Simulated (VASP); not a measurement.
# Which magnetic order does MnSb take?, part 3 of 3

Aim: compare collinear orders of MnSb. The start is a cell from a database of measured crystal structures.

VASP 6.6.1, plane waves and PAW; the level of theory is named at each step.

Still holding for the runs below: The k-mesh is coarse for a metal.

So far, largest spin moment in the PAW sphere (μB): step 2 (relax in the ferromagnetic state, PBE) 3.29; step 4 (magnetic order, start order AFM 1, signs ++--, PBE, from moments of both signs) 3.18. The relaxed cell has a = 4.104, c = 5.632 Å (conventional setting).

The database entry behind the starting cell differs from later determinations by our own check (a about 0.5 % long), so it need not match the best structure at ambient conditions.

## (5) Magnetic order, start order AFM 2, signs +-+-

Level of this step: PBE, spin-polarised, from moments of both signs; plane waves and PAW (Sb, Mn) (VASP).

The input, INCAR:

```
SYSTEM = MnSb
PREC = Accurate
ENCUT = 350
EDIFF = 1E-06
NELM = 150
ISMEAR = 0
SIGMA = 0.05
LREAL = .FALSE.
ALGO = Normal
GGA = PE
NBANDS = 38
ISPIN = 2
MAGMOM = 0 0 0 0 4 -4 4 -4
LASPH = .TRUE.
LMAXMIX = 4
LORBIT = 11
LWAVE = .FALSE.
LCHARG = .FALSE.
AMIX = 0.2
BMIX = 1E-04
AMIX_MAG = 0.8
BMIX_MAG = 1E-04
```

The input, POSCAR:

```
MnSb
1.0
    4.1036164698      0.0000000000      0.0000000000
   -2.0518082349      3.5538361103      0.0000000000
    0.0000000000      0.0000000000     11.2632885427
Sb Mn
4 4
Direct
    0.6666666667      0.3333333333      0.3750000000
    0.6666666667      0.3333333333      0.8750000000
    0.3333333333      0.6666666667      0.1250000000
    0.3333333333      0.6666666667      0.6250000000
    0.0000000000      0.0000000000      0.2500000000
    0.0000000000      0.0000000000      0.7500000000
    0.0000000000      0.0000000000      0.0000000000
    0.0000000000      0.0000000000      0.5000000000
```

The input, KPOINTS:

```
Automatic mesh
0
Gamma
5 5 2
0 0 0
```

PAW data sets: Sb and Mn (PBE family, release 64).

Launch:

```console
mpirun -np 1 vasp_std
```

The program printed:

```text
[... set-up lines as in an earlier step ...]
 entering main loop
       N       E                     dE             d eps       ncg     rms          rms(c)
DAV:   1     0.300216079938E+03    0.30022E+03   -0.13067E+04  1520   0.858E+02
DAV:   2    -0.287217464204E+02   -0.32894E+03   -0.30766E+03  1520   0.283E+02
DAV:   3    -0.554662532837E+02   -0.26745E+02   -0.24398E+02  2226   0.904E+01
DAV:   4    -0.566009769500E+02   -0.11347E+01   -0.11182E+01  2320   0.226E+01
[...]
DAV:  16    -0.525745743774E+02   -0.43020E-05   -0.42037E-06  1600   0.198E-02    0.129E-02
DAV:  17    -0.525745760903E+02   -0.17129E-05   -0.18853E-06  1332   0.162E-02    0.490E-03
DAV:  18    -0.525745762096E+02   -0.11928E-06   -0.77142E-07  1084   0.849E-03
   1 F= -.52574576E+02 E0= -.52571590E+02  d E =-.597214E-02  mag=     0.0000
```

Elapsed: 80 s, on 1 MPI rank of AMD EPYC 9R45, shared host; peak memory 0.25 GiB.

Parts of OUTCAR (step 5):

```text
  Total       -2.2385377     -2.2385377     -3.9720867      0.0000000      0.0000000     -0.0000000
  in kB      -21.8346190    -21.8346190    -38.7435962      0.0000000      0.0000000     -0.0000000
  external PRESSURE =     -27.4709448 kB  Pullay stress =       0.0000000 kB

 POSITION                                       TOTAL-FORCE (eV/Angst)
 -----------------------------------------------------------------------------------
      2.05181      1.18461      4.22373        -0.000000     -0.000000      0.000000
      2.05181      1.18461      9.85538        -0.000000     -0.000000      0.000000
     -0.00000      2.36922      1.40791        -0.000000      0.000000      0.000000
     -0.00000      2.36922      7.03956         0.000000      0.000000      0.000000
      0.00000      0.00000      2.81582         0.000000     -0.000000      0.025074
      0.00000      0.00000      8.44747         0.000000     -0.000000      0.025074
      0.00000      0.00000      0.00000         0.000000     -0.000000     -0.025074
      0.00000      0.00000      5.63164         0.000000     -0.000000     -0.025074
 -----------------------------------------------------------------------------------
    total drift:                                0.000000      0.000000     -0.000000

  FREE ENERGIE OF THE ION-ELECTRON SYSTEM (eV)
  ---------------------------------------------------
  free  energy   TOTEN  =       -52.5745762096 eV

  energy  without entropy=      -52.5686040686  energy(sigma->0) =      -52.57159014

 magnetization (x)
# of ion       s       p       d       tot
------------------------------------------
    1        0.000   0.000   0.000   0.000
    2        0.000   0.000   0.000   0.000
    3        0.009  -0.137   0.005  -0.122
    4       -0.009   0.137  -0.005   0.122
    5        0.040   0.033   3.025   3.097
    6       -0.040  -0.033  -3.025  -3.097
    7        0.040   0.033   3.025   3.097
    8       -0.040  -0.033  -3.025  -3.097
--------------------------------------------------
tot          0.000  -0.000  -0.000  -0.000

[... 2 parts as in an earlier step ...]

[... 1 further part left out ...]
[key lines of the parts left out:]
E-fermi :   7.3311
```

Spin moment in the PAW sphere by atom:

```
atom  spin moment in the PAW sphere (μB)
 Sb1                                0.00
 Sb2                                0.00
 Sb3                               -0.12
 Sb4                                0.12
 Mn5                                3.10
 Mn6                               -3.10
 Mn7                                3.10
 Mn8                               -3.10
```

The largest moment at the end is 3.10 μB, and the moments of the cell sum to 0.00 μB.

## (6) Magnetic order, start order ferri 3, signs +++-

INCAR, as its differences from that of step 5:

```diff
@@ -12,3 +12,3 @@
 ISPIN = 2
-MAGMOM = 0 0 0 0 4 -4 4 -4
+MAGMOM = 0 0 0 0 4 4 4 -4
 LASPH = .TRUE.
```

POSCAR is that of step 5.

KPOINTS is that of step 5.

Launch:

```console
mpirun -np 1 vasp_std
```

The program printed:

```text
[... set-up lines as in an earlier step ...]
 entering main loop
       N       E                     dE             d eps       ncg     rms          rms(c)
DAV:   1     0.300421319898E+03    0.30042E+03   -0.13314E+04  1520   0.862E+02
DAV:   2    -0.286978601297E+02   -0.32912E+03   -0.30992E+03  1520   0.283E+02
DAV:   3    -0.552997832857E+02   -0.26602E+02   -0.24597E+02  2256   0.894E+01
DAV:   4    -0.564437904964E+02   -0.11440E+01   -0.11280E+01  2272   0.224E+01
[...]
DAV:  19    -0.524952568790E+02    0.33559E-05   -0.78750E-06  1946   0.246E-02    0.140E-02
DAV:  20    -0.524952553795E+02    0.14995E-05   -0.20290E-06  1104   0.179E-02    0.651E-03
DAV:  21    -0.524952551142E+02    0.26530E-06   -0.96402E-07  1000   0.783E-03
   1 F= -.52495255E+02 E0= -.52490350E+02  d E =-.980937E-02  mag=     6.5988
```

The job ended after 95 s (1 MPI rank; peak memory 0.25 GiB).

OUTCAR, selected parts (step 6):

```text
  Total       -1.8480856     -1.8480856     -1.0142946      0.0000000      0.0000000      0.0000000
  in kB      -18.0261632    -18.0261632     -9.8933944      0.0000000      0.0000000      0.0000000
  external PRESSURE =     -15.3152403 kB  Pullay stress =       0.0000000 kB

 POSITION                                       TOTAL-FORCE (eV/Angst)
 -----------------------------------------------------------------------------------
      2.05181      1.18461      4.22373         0.000000      0.000000      0.016693
      2.05181      1.18461      9.85538         0.000000      0.000000      0.049657
     -0.00000      2.36922      1.40791         0.000000      0.000000     -0.049657
     -0.00000      2.36922      7.03956        -0.000000     -0.000000     -0.016693
      0.00000      0.00000      2.81582        -0.000000     -0.000000      0.047686
      0.00000      0.00000      8.44747        -0.000000      0.000000     -0.047686
      0.00000      0.00000      0.00000        -0.000000      0.000000      0.000000
      0.00000      0.00000      5.63164        -0.000000      0.000000      0.000000
 -----------------------------------------------------------------------------------
    total drift:                               -0.000000      0.000000      0.000000

  FREE ENERGIE OF THE ION-ELECTRON SYSTEM (eV)
  ---------------------------------------------------
  free  energy   TOTEN  =       -52.4952551142 eV

  energy  without entropy=      -52.4854457395  energy(sigma->0) =      -52.49035043

 magnetization (x)
# of ion       s       p       d       tot
------------------------------------------
    1        0.000  -0.004   0.000  -0.003
    2        0.009  -0.126   0.006  -0.112
    3        0.009  -0.126   0.006  -0.112
    4        0.000  -0.004   0.000  -0.003
    5        0.038   0.034   3.153   3.224
    6        0.038   0.034   3.153   3.224
    7        0.039   0.029   3.144   3.212
    8       -0.041  -0.042  -2.972  -3.055
--------------------------------------------------
tot          0.092  -0.206   6.489   6.375

[... 2 parts as in an earlier step ...]

[... 1 further part left out ...]
[key lines of the parts left out:]
E-fermi :   7.2488
```

The largest moment at the end is 3.22 μB, and the moments of the cell sum to 6.60 μB.

## (7) The series together

Times are for 1 MPI rank of AMD EPYC 9R45, shared host. The series side by side:

```
no.  start order  energy at zero smearing less the lowest (eV)  moment of the cell, from the last line of the log (μB)  time  memory (GiB)
  1           fm                                             0                                                   13.11  77 s          0.25
  2        afm 1                                        0.4023                                                       0  81 s          0.25
  3        afm 2                                        0.1314                                                       0  80 s          0.25
  4      ferri 3                                        0.2126                                                   6.599  95 s          0.25
```

## (8) No spin polarisation

This step: PBE, no spin polarisation; plane waves and PAW (Sb, Mn) (VASP 6.6.1).

A run without spin shows what magnetism as such gains.

INCAR, as its differences from that of step 6:

```diff
@@ -10,7 +10,4 @@
 GGA = PE
-NBANDS = 38
-ISPIN = 2
-MAGMOM = 0 0 0 0 4 4 4 -4
+NBANDS = 32
 LASPH = .TRUE.
-LMAXMIX = 4
 LORBIT = 11
```

POSCAR is that of step 6.

KPOINTS is that of step 6.

Launch:

```console
mpirun -np 1 vasp_std
```

The program printed:

```text
[... set-up lines as in an earlier step ...]
 entering main loop
       N       E                     dE             d eps       ncg     rms          rms(c)
DAV:   1     0.303561438929E+03    0.30356E+03   -0.13266E+04   640   0.102E+03
DAV:   2    -0.209606679332E+02   -0.32452E+03   -0.30977E+03   640   0.341E+02
DAV:   3    -0.528036963935E+02   -0.31843E+02   -0.28905E+02  1064   0.104E+02
DAV:   4    -0.545886937433E+02   -0.17850E+01   -0.16589E+01  1048   0.299E+01
DAV:   5    -0.546468024346E+02   -0.58109E-01   -0.57336E-01  1040   0.530E+00    0.214E+01
DAV:   6    -0.517111027866E+02    0.29357E+01   -0.68494E+01  1008   0.760E+01    0.122E+01
DAV:   7    -0.496493838851E+02    0.20617E+01   -0.13881E+01  1016   0.388E+01    0.720E+00
DAV:   8    -0.494675762367E+02    0.18181E+00   -0.65357E-01   896   0.622E+00    0.379E+00
DAV:   9    -0.493753383292E+02    0.92238E-01   -0.49164E-01   968   0.736E+00    0.964E-01
DAV:  10    -0.493762500040E+02   -0.91167E-03   -0.17160E-02   984   0.777E-01    0.677E-01
DAV:  11    -0.493738511492E+02    0.23989E-02   -0.12131E-02   816   0.118E+00    0.274E-01
DAV:  12    -0.493738196116E+02    0.31538E-04   -0.46749E-04   968   0.187E-01    0.238E-01
DAV:  13    -0.493736698325E+02    0.14978E-03   -0.42727E-04  1072   0.156E-01    0.100E-01
DAV:  14    -0.493736633140E+02    0.65185E-05   -0.43550E-05  1040   0.404E-02    0.222E-02
DAV:  15    -0.493736592453E+02    0.40687E-05   -0.32101E-06   624   0.242E-02    0.136E-02
DAV:  16    -0.493736587949E+02    0.45039E-06   -0.23128E-06   528   0.161E-02
   1 F= -.49373659E+02 E0= -.49363248E+02  d E =-.208215E-01
```

It took 33 s on 1 MPI rank; peak memory 0.2 GiB.

OUTCAR, selected parts (step 8):

```text
   k-points           NKPTS =     10   k-points in BZ     NKDIM =     10   number of bands    NBANDS=     32

   NELECT =      48.0000    total number of electrons

 E-fermi :   6.7768

 k-point     1 :       0.0000    0.0000    0.0000
  band No.  band energies     occupation
    ...
     18       6.2357      2.00000
     19       6.2357      2.00000
     20       6.2357      2.00000
     21       6.2915      2.00000
     22       6.2915      2.00000
     23       7.0029      0.00000
     24       7.0029      0.00000
     25       7.2823      0.00000
     26       7.2823      0.00000
     27       7.7788      0.00000
    ...

  Total      -11.3632777    -11.3632777    -20.5636651      0.0000000      0.0000000      0.0000000
  in kB     -110.8370181   -110.8370181   -200.5772788      0.0000000      0.0000000      0.0000000
  external PRESSURE =    -140.7504384 kB  Pullay stress =       0.0000000 kB

 POSITION                                       TOTAL-FORCE (eV/Angst)
 -----------------------------------------------------------------------------------
      2.05181      1.18461      4.22373         0.000000     -0.000000      0.000000
      2.05181      1.18461      9.85538         0.000000      0.000000      0.000000
     -0.00000      2.36922      1.40791        -0.000000      0.000000      0.000000
     -0.00000      2.36922      7.03956        -0.000000      0.000000      0.000000
      0.00000      0.00000      2.81582        -0.000000     -0.000000      0.000000
      0.00000      0.00000      8.44747        -0.000000     -0.000000      0.000000
      0.00000      0.00000      0.00000        -0.000000     -0.000000     -0.000000
      0.00000      0.00000      5.63164        -0.000000     -0.000000     -0.000000
 -----------------------------------------------------------------------------------
    total drift:                               -0.000000      0.000000      0.000000

  FREE ENERGIE OF THE ION-ELECTRON SYSTEM (eV)
  ---------------------------------------------------
  free  energy   TOTEN  =       -49.3736587949 eV

  energy  without entropy=      -49.3528372807  energy(sigma->0) =      -49.36324804

[... 8 parts as in an earlier step ...]

[... 8 further parts left out ...]
```

This run has no spin polarisation, although Mn can carry a moment.

This step gave:

| Quantity | Value |
| --- | --- |
| electronic steps | 16 |
| free energy (TOTEN) | -49.37 eV |
| energy at zero smearing | -49.36 eV |
| Fermi energy | 6.777 eV |

Energy at zero smearing: -49.36325 eV.

## (9) Summary

This step: collinear magnetic orders, PBE; plane waves and PAW (VASP 6.6.1).

No new run; the numbers come from the runs before.

This step gave:

```
mean moment in the lowest run : 3.295 μB
nearest-neighbour exchange    : 50.29 meV
```

Orders, by row:

```
  order  signs  energy above the lowest (meV/magnetic atom)  total moment (μB)  mean moment on carriers (μB)  gap on the mesh (eV)  signs at the end, of the atoms given a moment
     fm   ++++                                            0              13.11                         3.295                     0                                           ++++
  afm 1   ++--                                        100.6                  0                         3.182                     0                                           ++--
  afm 2   +-+-                                        32.84                  0                         3.097                     0                                           +-+-
ferri 3   +++-                                        53.15              6.599                         3.179                     0                                           +++-
     nm                                               834.9                  0                             0                     0                                              -
```

E = E0 - sum over pairs, each once, of J e_i.e_j with unit vectors; J > 0 favours parallel moments; fitted to the orders that kept their signs. Exchange, by row:

```
 pair  distance in the start cell (Å)  J (meV)
Mn-Mn                            2.89    50.29
```

## (10) Outcome

```
mean moment in the lowest run : 3.29 μB
nearest-neighbour exchange    : 50.3 meV
```

In words: The lowest run started as fm and holds 3.29 μB on average over the atoms that were given a moment; the next state, from afm 2, lies 32.8 meV a magnetic atom higher. It ends with the signs ++++ and a net moment of 13.11 μB a cell: all moments parallel. The cell was not relaxed for each state; their pressures run from -2.7 to -0.1 GPa, which can move the order. The fit leaves 8.05 meV a magnetic atom unexplained; farther shells are lumped into these constants. On this k mesh the moments and energy differences of a metal are not converged, and no denser mesh was tried, so the order found is tentative. Only these collinear orders were tried, and their comparison leaves spin-orbit coupling out.

[Lines on the potential files, build, host, timing and source positions are cut from VASP's logs without a mark.]

[Logs are printed without paths, hosts, clocks, repeated set-up lines and the standing remarks that a program may print on its own settings, such as how far it seeks lower states.]

[Hosts, paths, dates, database ids (printed as entryN), source tags and the programs' standing remarks are cut or masked in the printed files.]

[Runs that stopped without an error message from VASP are left out.]

[In band tables of VASP the shares of atoms and orbitals are scaled to a sum of 1 inside the atoms' spheres.]
